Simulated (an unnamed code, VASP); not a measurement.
## Y36O36F35 (V_F): VASP beside the unnamed code

Wanted: the spread between two codes on one cell, functional and k mesh. The cell is taken from a series of runs on this material, whose earlier steps may have relaxed, scaled, displaced or heated it; both programs get it as it stands.

Main program and level: unnamed code; plane waves, with VASP 6.6.1 beside it; PBE0 form with 28.8 % exact exchange.

**1. Set-up**

The cell holds 107 atoms: 36 Y, 36 O and 35 F. Cell: a = 11.374 Å, b = 11.374 Å, c = 13.358 Å, α = 73.5°, β = 73.5°, γ = 60.0°. It derives from YOF (YOF (R-3m)). Nearest the centre at fractional (0.623, 0.290, 0.696): Y27 at 2.43 Å, Y31 at 2.44 Å, Y19 at 2.44 Å, Y16 at 2.47 Å, F99 at 2.51 Å, F103 at 2.52 Å, F91 at 2.52 Å, O64 at 2.70 Å.

**2. The unnamed code: single point, PBE0 form with 28.8 % exact exchange**

The unnamed code runs on its default PAW (the set named soft_2) files.

A single point takes one fixed geometry, so differences don't come from the geometry; what else differs is listed under the comparison.

input.yaml

```yaml
crystal:
  checkpoint: "../q0_M1.relax.run"
  host: checkpoint
basis:
  ecutwfc: 420
  xc_grid: 2
hamiltonian:
  xc: { preset: pbe0, exx: 0.288 }
kpoints:
  mp_grid: { grid: [1, 1, 1] }
magnetization:
  spin_polarized: true
  initial_magnetization: 1
  spin_locking: { lock_magnetization: hard }
scf:
  occupations: { method: fixed }
  max_iter: 80
output:
  forces: true
  charged_corrections:
    epsilon: [3.56, 3.56, 3.3]
    static_epsilon: [13.89, 13.89, 13.36]
    defect_position: [0.623159, 0.289826, 0.695783]
  eigenvalues: true
  eigenstates: { localisation: true }
  efg: {}
checkpoint:
  read: "../q0_M1.relax.run"
  write: "../q0_M1.hyb.run"
  compress: false
  write_wavefunctions: false
  write_every: 100000
```

Launch:

```
dft run input.yaml --threads 32 --pin off --max-ram 131891MiB --backend cuda --events-out ev --progress --plain --runs-dir out
```

Numbers of over 12 decimals in the logs are rounded to 6 here.

Output:

```text
Warning: checkpoint.read: hamiltonian.xc differs: saved pbesol, current {"exchange":"pbe","correlation":"pbe","exx":{"coeff":0.288,"omega":null}}; the SCF iterates under this deck's functional from the saved state
crystal.checkpoint: the structure is that of <dir>, a `relax` run, at its step 5: its result, under pbesol at a charge of 0 e; 107 atoms read, 0 with a starting moment; this deck's functional is {"exchange":"pbe","correlation":"pbe","exx":{"coeff":0.288,"omega":null}}; crystal.structure_sha256 for this input is
Y: output.efg is read without spin–orbit coupling, which moves field gradients at and beside such atoms by some per cent and up to a factor of two; PAW files take it under magnetization.noncollinear and magnetization.spin_orbit
Engine: dft, aarch64-unknown-linux-gnu
Pseudopotentials: kind: paw
Pseudopotential: Y, paw, valence charge 11, recommended cutoff 420 eV (normal), Y.paw
Pseudopotential: O, paw, valence charge 6, recommended cutoff 420 eV (normal), O.paw
Pseudopotential: F, paw, valence charge 7, recommended cutoff 420 eV (normal), F.paw
Functional definition: unnamed
  parameter a_1 = 0.288
  exchange = (1 - a_1)*pbe_x + a_1*exact_x
  correlation = pbe_c
davidson cushion auto → on  (no smearing: the cushion is to keep the highest requested band from converging to the state above it; pin scf.eigensolver.cushion to override)
device memory: the entry about to start is reckoned to put 7.1 GiB on a device that reports 182.5 GiB free
GPU FFT provider: cuFFT
GPU libraries: cuBLAS 13.8.1, cuFFT 12.4.0, cuSOLVER 12.3.2
GPU matrix products: emulated (plane waves: as basis.precision tells), large ones in fixed point in workspaces of 1.00 GiB
Crystal: 107 atoms, lattice volume = 1413.913 Å³
Basis set: ecut = 420 eV, 27563 PW (Γ), exchange–correlation on 160×160×180 points (8 copies of the dense FFT grid, shifted against one another)
Bands: 536, of which v1, the nominal top of the filled ones, is band 429 counted from 1 (428 counted from 0)
Symmetry: 1 space group operations
Space group: P1 (ITA 1), of the structure as read, at distance tolerance 1.1e-4 Å
Magnetic group: BNS 1.1 (UNI 1), of the structure as read, at distance tolerance 1.1e-4 Å
k-points: 1
Non-local potential: Y, projectors of the file, l = 0: 3, l = 1: 2, l = 2: 2, l = 3: 1
Non-local potential: O, projectors of the file, l = 0: 2, l = 1: 2, l = 2: 1
Non-local potential: F, projectors of the file, l = 0: 2, l = 1: 2, l = 2: 1
PAW form: soft (Blöchl's): semilocal exchange-correlation on the pseudo side does not see the compensation charge
PAW frozen core: Y, regenerated for the run's functional, and the local potential with it (the file was generated under x = pbe(κ = 0.804, μ = 0.219515), c = pbe(β = 0.066725))
PAW frozen core: O, regenerated for the run's functional, and the local potential with it (the file was generated under x = pbe(κ = 0.804, μ = 0.219515), c = pbe(β = 0.066725))
PAW frozen core: F, regenerated for the run's functional, and the local potential with it (the file was generated under x = pbe(κ = 0.804, μ = 0.219515), c = pbe(β = 0.066725))
PAW one-centre angular grid: Y, 590 points (default); XC on 64 Gauss nodes
PAW one-centre angular grid: O, 110 points (default); XC on 64 Gauss nodes
PAW one-centre angular grid: F, 110 points (default); XC on 64 Gauss nodes
Initial density: read from a saved state, or passed on in memory by an earlier SCF of this step, an earlier step, the calling program or the single point that the run made first
Starting moments: Σ|m| = 1 μB on 107 of 107 sites; this step starts from the density that it was given
Initial wavefunctions: pseudopotential atomic-orbital guess
GPU buffer pool allocated for 576000 grid points (all kernels)
GPU transforms: local potential and band sums: pruned to the plane-wave sphere, on 75×75×90
Functional: x = pbe(κ = 0.804, μ = 0.219515), c = pbe(β = 0.066725), warm-up for x = 0.712 pbe(κ = 0.804, μ = 0.219515) + 0.288 exact, c = pbe(β = 0.066725)
iter 1 solved again at ethr=3.51e-4 eV; its pass at ethr=1.00e-1 eV (dr2=3.01e0 eV) is discarded
SCF iter   1: F=—  HF=-187498.676115 eV  |Δ(HF+E_count)|=         —  Δρ=7.97e-3 (↑7.97e-3 ↓7.95e-3)  dr2=2.71e0  dr2_m=9.93e-5  M=1.000 μB ∫|m|=1.031 μB  Hψ=7001
preconditioner: auto → none  [insulator: Δε(μ)=1.368 eV  Ē_g=17.098 eV  n_scr=372 (ndim 8)  ℏωp=27.7 eV  f_vac=0.052]
iter 2 solved again at ethr=6.49e-6 eV; its pass at ethr=3.16e-4 eV (dr2=5.56e-2 eV) is discarded
SCF iter   2: F=—  HF=-187497.990178 eV  |Δ(HF+E_count)|=   6.86e-1  Δρ=1.11e-3 (↑1.11e-3 ↓1.10e-3)  dr2=5.07e-2  dr2_m=6.17e-5  M=1.000 μB ∫|m|=1.031 μB  Hψ=5451
SCF iter   3: F=—  HF=-187497.980116 eV  |Δ(HF+E_count)|=   1.01e-2  Δρ=5.50e-4 (↑5.50e-4 ↓5.36e-4)  dr2=9.43e-3  dr2_m=2.93e-5  M=1.000 μB ∫|m|=1.030 μB  Hψ=2681
SCF iter   4: F=—  HF=-187497.979574 eV  |Δ(HF+E_count)|=   5.42e-4  Δρ=3.21e-4 (↑3.21e-4 ↓3.14e-4)  dr2=2.56e-3  dr2_m=1.21e-5  M=1.000 μB ∫|m|=1.030 μB  Hψ=2404
SCF iter   5: F=-187497.979857 eV  HF=-187497.979866 eV  |Δ(HF+E_count)|=   2.91e-4  Δρ=5.99e-5 (↑5.85e-5 ↓5.99e-5)  dr2=7.73e-5  dr2_m=1.17e-6  M=1.000 μB ∫|m|=1.030 μB  Hψ=2812
SCF 1 stopped early in 5 iterations: F = -187497.979857 eV  dr2 = 7.73e-5
[...]
GPU buffer pool allocated for 576000 grid points (all kernels)
GPU transforms: local potential and band sums: pruned to the plane-wave sphere, on 75×75×90
Exchange kernel: α = 0.2880, full range, Wigner–Seitz truncation, v(0) = 4334.0003 eV·Å³, q-mesh 1×1×1, nearest image of the exchange supercell L = 11.37 Å, pair-density grid 50×50×64, without the augmentation charges, whose exchange is taken in its separable form (sized by the pseudopotential files, 72×72×90 at the most), smooth part of the exact exchange by density-matrix convolution of real orbitals (pair densitie
Frozen-core exchange: fock
SCF iter   1: F=—  HF=-187594.874922 eV  |Δ(HF+E_count)|=         —  Δρ=4.33e-5 (↑4.33e-5 ↓4.21e-5)  dr2=3.81e-5  dr2_m=1.41e-7  M=1.000 μB ∫|m|=1.037 μB  Hψ=2397
preconditioner: auto → none  [insulator: Δε(μ)=3.260 eV  Ē_g=19.490 eV  n_scr=372 (ndim 8)  ℏωp=26.4 eV  f_vac=0.064]
SCF iter   2: F=—  HF=-187594.874954 eV  |Δ(HF+E_count)|=   3.19e-5  Δρ=2.52e-5 (↑2.49e-5 ↓2.52e-5)  dr2=9.17e-6  dr2_m=1.07e-7  M=1.000 μB ∫|m|=1.037 μB  Hψ=3482
SCF iter   3: F=—  HF=-187594.874958 eV  |Δ(HF+E_count)|=   4.44e-6  Δρ=1.72e-5 (↑1.67e-5 ↓1.72e-5)  dr2=5.18e-6  dr2_m=6.70e-8  M=1.000 μB ∫|m|=1.037 μB  Hψ=2533
SCF iter   4: F=—  HF=-187594.874959 eV  |Δ(HF+E_count)|=   4.44e-7  Δρ=8.60e-6 (↑8.60e-6 ↓8.04e-6)  dr2=2.77e-6  dr2_m=7.38e-9  M=1.000 μB ∫|m|=1.037 μB  Hψ=3019
SCF iter   5: F=—  HF=-187594.874958 eV  |Δ(HF+E_count)|=   8.87e-7  Δρ=3.50e-6 (↑3.50e-6 ↓3.14e-6)  dr2=5.51e-7  dr2_m=1.95e-9  M=1.000 μB ∫|m|=1.037 μB  Hψ=2561
SCF iter   6: F=—  HF=-187594.874958 eV  |Δ(HF+E_count)|=   1.51e-7  Δρ=1.17e-6 (↑1.06e-6 ↓1.17e-6)  dr2=3.05e-8  dr2_m=4.55e-10  M=1.000 μB ∫|m|=1.037 μB  Hψ=2820
SCF iter   7: F=—  HF=-187594.874958 eV  |Δ(HF+E_count)|=   1.24e-8  Δρ=6.51e-7 (↑5.75e-7 ↓6.51e-7)  dr2=7.57e-9  dr2_m=3.04e-10  M=1.000 μB ∫|m|=1.037 μB sched 3.42e-12)  Hψ=2639
SCF iter   8: F=—  HF=-187594.874958 eV  |Δ(HF+E_count)|=   2.85e-9  Δρ=2.76e-7 (↑2.76e-7 ↓2.56e-7)  dr2=2.10e-9  dr2_m=2.58e-11  M=1.000 μB ∫|m|=1.037 μB sched 1.00e-12)  Hψ=2653
SCF iter   9: F=-187594.874958 eV  HF=-187594.874958 eV  |Δ(HF+E_count)|=  6.98e-10  Δρ=1.26e-7 (↑1.26e-7 ↓1.01e-7)  dr2=5.62e-10  dr2_m=8.57e-12  M=1.000 μB ∫|m|=1.037 μB sched 1.00e-12)  Hψ=2519
SCF 3 converged in 9 iterations: F = -187594.874958 eV  dr2 = 5.62e-10
  Residual-converged pass: ⟨swp⟩=3.0  Hψ=2354  notcnv=0  max |occ|·‖R‖ = 2.4e-7 eV (tolerance 2.7e-7 eV)  dr2=6.18e-10  dr2_m=9.34e-12  dr2_onsite=3.60e-11  max |Δocc| = 0.0e0
hybrid outer 2: dexx = +3.902e-5 eV, tail = 2.21e-7 eV, Δε = 3.57e-3 eV (about 5.66e-5 eV left of the loop's levels), ΔF = 3.12e-3 eV/Å (tail 3.72e-4)
this state was not tested for a lower state beside it, because the functional holds exact exchange (a hybrid, or Hartree-Fock), whose exchange loop this test does not read (fock_operator); the stability check (scf.self_checks: high) cannot read this state: a pseudopotential is PAW: the check reads norm-conserving sets alone
hybrid SCF converged: 2 outer / 15 inner (+5 warm-up), last move |dexx| = 3.90e-5 eV, tail = 2.21e-7 eV
Magnetization: 1.0000 μB (429.0000 up, 428.0000 down)
Absolute magnetization: 1.0378 μB (∫|ρ↑−ρ↓|, with the PAW one-centre terms)
Spin contamination: 0.0008 ħ² per cell (⟨S²⟩ above its minimum at these occupations)
Per-site moments (μB) at R_I (Å): [(4.983222269694759e-6, 0.930296), (0.000111098, 0.928427), (0.000355045, 0.931078), (1.2739522676917456e-5, 0.930296), (7.348270151083218e-5, 1.001117), (7.359732046453132e-6, 1.002222), (0.000876346, 0.931078), (0.000299113, 0.929433), (4.572476613873573e-5, 0.930
Free energy (F): -187594.874960 eV
Frozen-core exchange: fock
Harris-Foulkes:  -187594.874960 eV  (|F-HF|=4.66e-10)
Internal energy: -187594.874960 eV  (E = F + TS)
E sigma→0 (E₀):  -187594.874960 eV
Fermi energy:    10.939723 (↑ 10.939723, ↓ 6.478502) eV
--- Per-component energies (eV) ---
  E_band       = -6107.289460
  E_kinetic    = 24733.708788
  E_local      = -49258.529880  (includes V_loc(G=0)·N_el)
  E_nonlocal   = 5972.027248
  E_hartree    = 17345.341084
  E_xc         = -8682.624854
  E_vxc        = -10507.055083  (∫ρ·V_xc dr)
  E_exx        = -3445.773905  (= α·E_x^exact, valence–valence)
  E_paw        = -114196.380378  (= ΣΔE_a)
  E_vpaw       = -4846.734927  (= ΣTr[D̂ρ^β])
  E_aug_tail   = 0.160495  (compensation charges beyond the density's cutoff)
  E_ewald      = -60045.387568
  E_core_change = -17.415980  (= ΣΔE_core)
  E_smearing   = -0.000000  (= −TS)
  E_closure    = -0.000009  (closes the sum)
  Σ components = -187594.874960   (vs F -187594.874960, Δ=-2.91e-11)
--- Forces (eV/Å), atoms counted from 1 ---
  atom   1  Y     -0.00194858    -0.00131776     0.02036896
  atom   2  Y      0.00068479    -0.00008633    -0.03391719
  atom   3  O     -0.00027627     0.01174249    -0.02448827
  atom   4  O      0.00042698    -0.00255397     0.01958196
  atom   5  F      0.00137717    -0.00038281     0.02864492
  atom   6  F      0.00227256     0.00170933    -0.02142602
  [... 101 more lines of this table ...]
  max |Σ_I F_I| component: 9.46e-5 eV/Å
--- PAW observables at the nuclei: V_zz in 10²¹ V/m², potentials from the cell's mean, atoms counted from 1 ---
  atom   1  Y  V_zz =    +1.746994   η = 0.0749   by run symmetry: allowed
            electrostatic potential = -5715.396482 V   contact ρ = 443275.449802 e/Å³   contact ρ_s (e/Å³): all electrons +0.001013, valence +0.001011
  atom   2  Y  V_zz =    +1.766115   η = 0.1836   by run symmetry: allowed
            electrostatic potential = -5715.396007 V   contact ρ = 443275.482994 e/Å³   contact ρ_s (e/Å³): all electrons +0.035217, valence +0.035201
  atom   3  O  V_zz =    -0.691805   η = 0.0315   by run symmetry: allowed
            electrostatic potential = -626.244887 V   contact ρ = 2151.882403 e/Å³   contact ρ_s (e/Å³): all electrons +0.010853, valence +0.011028
  [... 208 more lines of this table ...]
--- Band table (eV) ---
  k-point 0 ↑: bands = ["-35.8453", "-35.8270", "-35.8117", "-35.8012", "-35.8004", "-35.7980", "-35.7968", "-35.7941", "-35.7927", "-35.7921", "-35.7920", "-35.7874", "-35.7852", "-35.7850", "-35.781
  k-point 0 ↓: bands = ["-35.8448", "-35.8259", "-35.8115", "-35.8009", "-35.8002", "-35.7976", "-35.7964", "-35.7935", "-35.7920", "-35.7914", "-35.7912", "-35.7867", "-35.7844", "-35.7841", "-35.780
```

Elapsed: 20 s, on 1 × NVIDIA GB200 with 32 threads of Arm Neoverse V2, shared host.

**3. VASP: single point, PBE0 form with 28.8 % exact exchange**

The same cell, functional and mesh now go to VASP, with its own data sets.

Lines of VASP's logs that name or quote its potential files are left out.

The run reads the wave functions of an earlier VASP run, which isn't shown here.

INCAR

```
SYSTEM = Y36O36F35
PREC = Accurate
ENCUT = 520
EDIFF = 1E-06
NELM = 100
ISMEAR = 0
SIGMA = 0.01
LREAL = Auto
ALGO = Normal
LHFCALC = .TRUE.
AEXX = 0.288
GGA = PE
LASPH = .TRUE.
NBANDS = 503
ISPIN = 2
MAGMOM = 0 0 0 0 0 0 0 0 0 0 0 0 0 0 0 0.02 0 0 0.03 0 0 0 0 0 0 0 0.03 0 0 0 0.03 0 0 0 0 0 0 0 0 0 0 0 0 0 0 0 0 0 0 0 -0 0.02 -0 0 -0 0.02 0 0 0 0 -0 0 -0 0.02 -0 0 0 0 0 0 0 0 0 0 -0 0 0 0 -0 -0 0 0 0 -0 0 0 0 0 0 -0 0.01 0 0 -0 0 0 0 -0 0.01 0 0 0 0.01 0 0 -0 -0
LMAXMIX = 4
PRECFOCK = Fast
LORBIT = 11
LWAVE = .FALSE.
LCHARG = .FALSE.
ISIF = 2
NUPDOWN = 1
```

POSCAR

```
Y36O36F35
1.0
   -5.6868634780      9.8499364797      0.0000000000
  -11.3737269561      0.0000000000      0.0000000000
   -3.7912423187      2.1888747733     12.6207911985
Y O F
36 36 35
Direct
    0.0855900000      0.0868500000      0.1118100000
    0.2463000000      0.2472100000      0.3889100000
    0.0855800000      0.0866600000      0.6120300000
    0.2467500000      0.2469300000      0.8884500000
[... 3 atom lines left out ...]
    0.2467900000      0.5808500000      0.8884700000
[... 5 atom lines left out ...]
    0.5798400000      0.2475300000      0.3888900000
    0.4189600000      0.0866500000      0.6120100000
    0.5791200000      0.2468500000      0.8912200000
[... 1 atom line left out ...]
    0.5799000000      0.5803400000      0.3887600000
    0.4189300000      0.4202700000      0.6112300000
    0.5791800000      0.5809100000      0.8884800000
[... 2 atom lines left out ...]
    0.4189700000      0.7532800000      0.6120300000
    0.5792300000      0.9144500000      0.8884500000
[... 1 atom line left out ...]
    0.9126400000      0.2475900000      0.3887700000
    0.7526000000      0.0865800000      0.6112300000
    0.9131900000      0.2468800000      0.8884800000
[... 2 atom lines left out ...]
    0.7525800000      0.4202600000      0.6112100000
[... 4 atom lines left out ...]
    0.9131300000      0.9145100000      0.8884700000
[... 6 atom lines left out ...]
    0.1272400000      0.4592800000      0.9316500000
    0.2056200000      0.5416400000      0.5671100000
[... 5 atom lines left out ...]
    0.5396600000      0.2073800000      0.0688500000
    0.4583600000      0.1260500000      0.9337900000
    0.5399900000      0.2076800000      0.5688800000
    0.4587100000      0.4600100000      0.4323600000
[... 1 atom line left out ...]
    0.4583300000      0.4599800000      0.9337900000
    0.5399700000      0.5400400000      0.5688600000
[... 4 atom lines left out ...]
    0.7923100000      0.1263800000      0.4323400000
[... 1 atom line left out ...]
    0.7922500000      0.1260500000      0.9337900000
    0.8723500000      0.2076700000      0.5688400000
    0.7922500000      0.4599700000      0.4323700000
[... 1 atom line left out ...]
    0.7915500000      0.4592600000      0.9316700000
    0.8739100000      0.5415900000      0.5670500000
[... 2 atom lines left out ...]
    0.7915600000      0.7949600000      0.9316600000
    0.8739500000      0.8733200000      0.5671100000
[... 2 atom lines left out ...]
    0.2885300000      0.2911800000      0.6954300000
    0.0422200000      0.0439200000      0.8052400000
[... 2 atom lines left out ...]
    0.2885500000      0.6235700000      0.6954800000
[... 7 atom lines left out ...]
    0.3762300000      0.0439300000      0.8052200000
[... 2 atom lines left out ...]
    0.6234600000      0.6235800000      0.6954600000
    0.3831300000      0.3742600000      0.8028800000
[... 2 atom lines left out ...]
    0.6234800000      0.9562200000      0.6954300000
    0.3762200000      0.7099400000      0.8052200000
[... 2 atom lines left out ...]
    0.9559000000      0.2911500000      0.6954500000
    0.7065600000      0.0508400000      0.8028500000
[... 1 atom line left out ...]
    0.7093800000      0.3770500000      0.3051600000
[... 1 atom line left out ...]
    0.7065300000      0.3742500000      0.8028600000
[... 2 atom lines left out ...]
    0.9558800000      0.9562600000      0.6954600000
    0.7092700000      0.7102000000      0.8057900000
```

KPOINTS

```
Automatic mesh
0
Gamma
1 1 1
0 0 0
```

Potentials, in the order of the species: Y_sv, O and F (PBE family, release 64).

Launch:

```
export OMP_NUM_THREADS=3
mpirun -np 1 vasp_gam
```

Output:

```text
[banner, memory and clock lines left out]
running    1 mpi-ranks, on    1 nodes
[...]
Offloading initialized ...    1 GPUs detected
[...]
LDA part: xc-table for (Slater+PW92), standard interpolation
 found WAVECAR, reading the header
 POSCAR, INCAR and KPOINTS ok, starting setup
[...]
reading WAVECAR
 the WAVECAR file was read successfully
 initial charge from wavefunction
 entering main loop
       N       E                     dE             d eps       ncg     rms          rms(c)
DAV:   1    -0.116484106903E+04   -0.11648E+04   -0.32327E+01  2296   0.110E+01    0.124E+01
DAV:   2    -0.116532397304E+04   -0.48290E+00   -0.30607E+00  2656   0.263E+00    0.889E+00
DAV:   3    -0.116505937631E+04    0.26460E+00   -0.68727E-01  2210   0.149E+00    0.601E+00
DAV:   4    -0.116504119314E+04    0.18183E-01   -0.26226E-01  2320   0.728E-01    0.467E+00
[...]
DAV:  15    -0.116502316439E+04   -0.17541E-05   -0.50143E-07  1298   0.124E-03    0.108E-02
DAV:  16    -0.116502316540E+04   -0.10083E-05   -0.24517E-07  1264   0.902E-04    0.595E-03
DAV:  17    -0.116502316598E+04   -0.57548E-06   -0.15994E-07  1234   0.713E-04
   1 F= -.11650232E+04 E0= -.11650232E+04  d E =-.280044E-30  mag=     1.0000
```

From OUTCAR (step 3):

```text
 magnetization (x)
# of ion       s       p       d       f       tot
--------------------------------------------------
    1        0.000  -0.000   0.000   0.000   0.000
    2        0.000   0.000   0.000   0.000   0.000
    3        0.000   0.000   0.002   0.000   0.003
    4        0.000   0.000   0.001   0.000   0.001
    5        0.000   0.000   0.000   0.000   0.000
    6        0.000  -0.000   0.000   0.000   0.000
[...]
105        0.000  -0.000   0.000   0.000   0.000
  106       -0.000  -0.000   0.000   0.000  -0.000
  107        0.000  -0.000   0.000   0.000  -0.000
--------------------------------------------------
tot          0.054   0.183   0.203   0.018   0.458
```

The k-mesh is coarse for unscreened exact exchange, which converges slowly with it.

**4. Comparison**

Known differences besides the potentials themselves: exact exchange at q = 0 is treated differently, which shows on coarse meshes; VASP keeps PBE cores, the unnamed code makes them for the functional; fixed occupations in the unnamed code, narrow Gaussian smearing in VASP; the cutoff is 420 eV in the unnamed code and 520 eV in VASP (PREC = Accurate, projectors in real space); VASP takes a coarser grid for exact exchange (PRECFOCK = Fast); site moments are counted in spheres of each program's own size. Total energies have different zeros and are not compared.

Both answers:

| quantity | unnamed code | VASP | difference |
| --- | --- | --- | --- |
| total moment, fixed by the input (μB) | 1.00 | 1.00 | 0.00 |
| moment on Y27 (μB) | 0.03 | 0.09 | -0.07 |
| moment on Y31 (μB) | 0.03 | 0.09 | -0.07 |
| moment on Y19 (μB) | 0.03 | 0.09 | -0.07 |
| moment on Y16 (μB) | 0.02 | 0.06 | -0.04 |

Forces on 9 of the 107 atoms, those with the largest forces and the largest differences (eV/Å; atoms numbered as in POSCAR):

| atom | unnamed code x, y, z | VASP x, y, z |
| --- | --- | --- |
| Y7 | 0.028, 0.015, 0.052 | 0.026, 0.013, 0.043 |
| Y11 | -0.027, 0.017, 0.051 | -0.026, 0.016, 0.043 |
| Y16 | 0.001, 0.000, -0.157 | 0.001, -0.001, -0.143 |
| Y19 | -0.001, 0.113, 0.089 | -0.001, 0.109, 0.082 |
| Y27 | -0.101, -0.059, 0.089 | -0.099, -0.058, 0.081 |
| Y31 | 0.098, -0.058, 0.090 | 0.095, -0.057, 0.082 |
| Y35 | 0.001, -0.031, 0.052 | 0.002, -0.029, 0.043 |
| O52 | 0.038, -0.021, -0.027 | 0.035, -0.019, -0.015 |
| O56 | -0.038, -0.021, -0.027 | -0.034, -0.019, -0.015 |

The forces differ by 4.1 meV/Å r.m.s., which is 17.9 % of the r.m.s. force of 0.023 eV/Å (both taken over all components).

**5. What came out**

```json
{
  "difference in moment on Y27 (single point, PBE0 form with 28.8 % exact exchange)": "-0.065 μB"
}
```

The difference in moment on Y27 is -0.065 μB (single point, PBE0 form with 28.8 % exact exchange). Such differences can come from data sets, numerical settings and the points named under the comparisons, not from the functional's error against experiment.

[Lines on the potential files, build, host, timing and source positions are cut from VASP's logs without a mark.]

[Logs are printed without paths, hosts, clocks, repeated set-up lines and the standing remarks that a program may print on its own settings, such as how far it seeks lower states.]

[Hosts, paths, dates, database ids (printed as entryN), source tags and the programs' standing remarks are cut or masked in the printed files.]

[VASP runs that did not converge can be left out without a line of their own.]
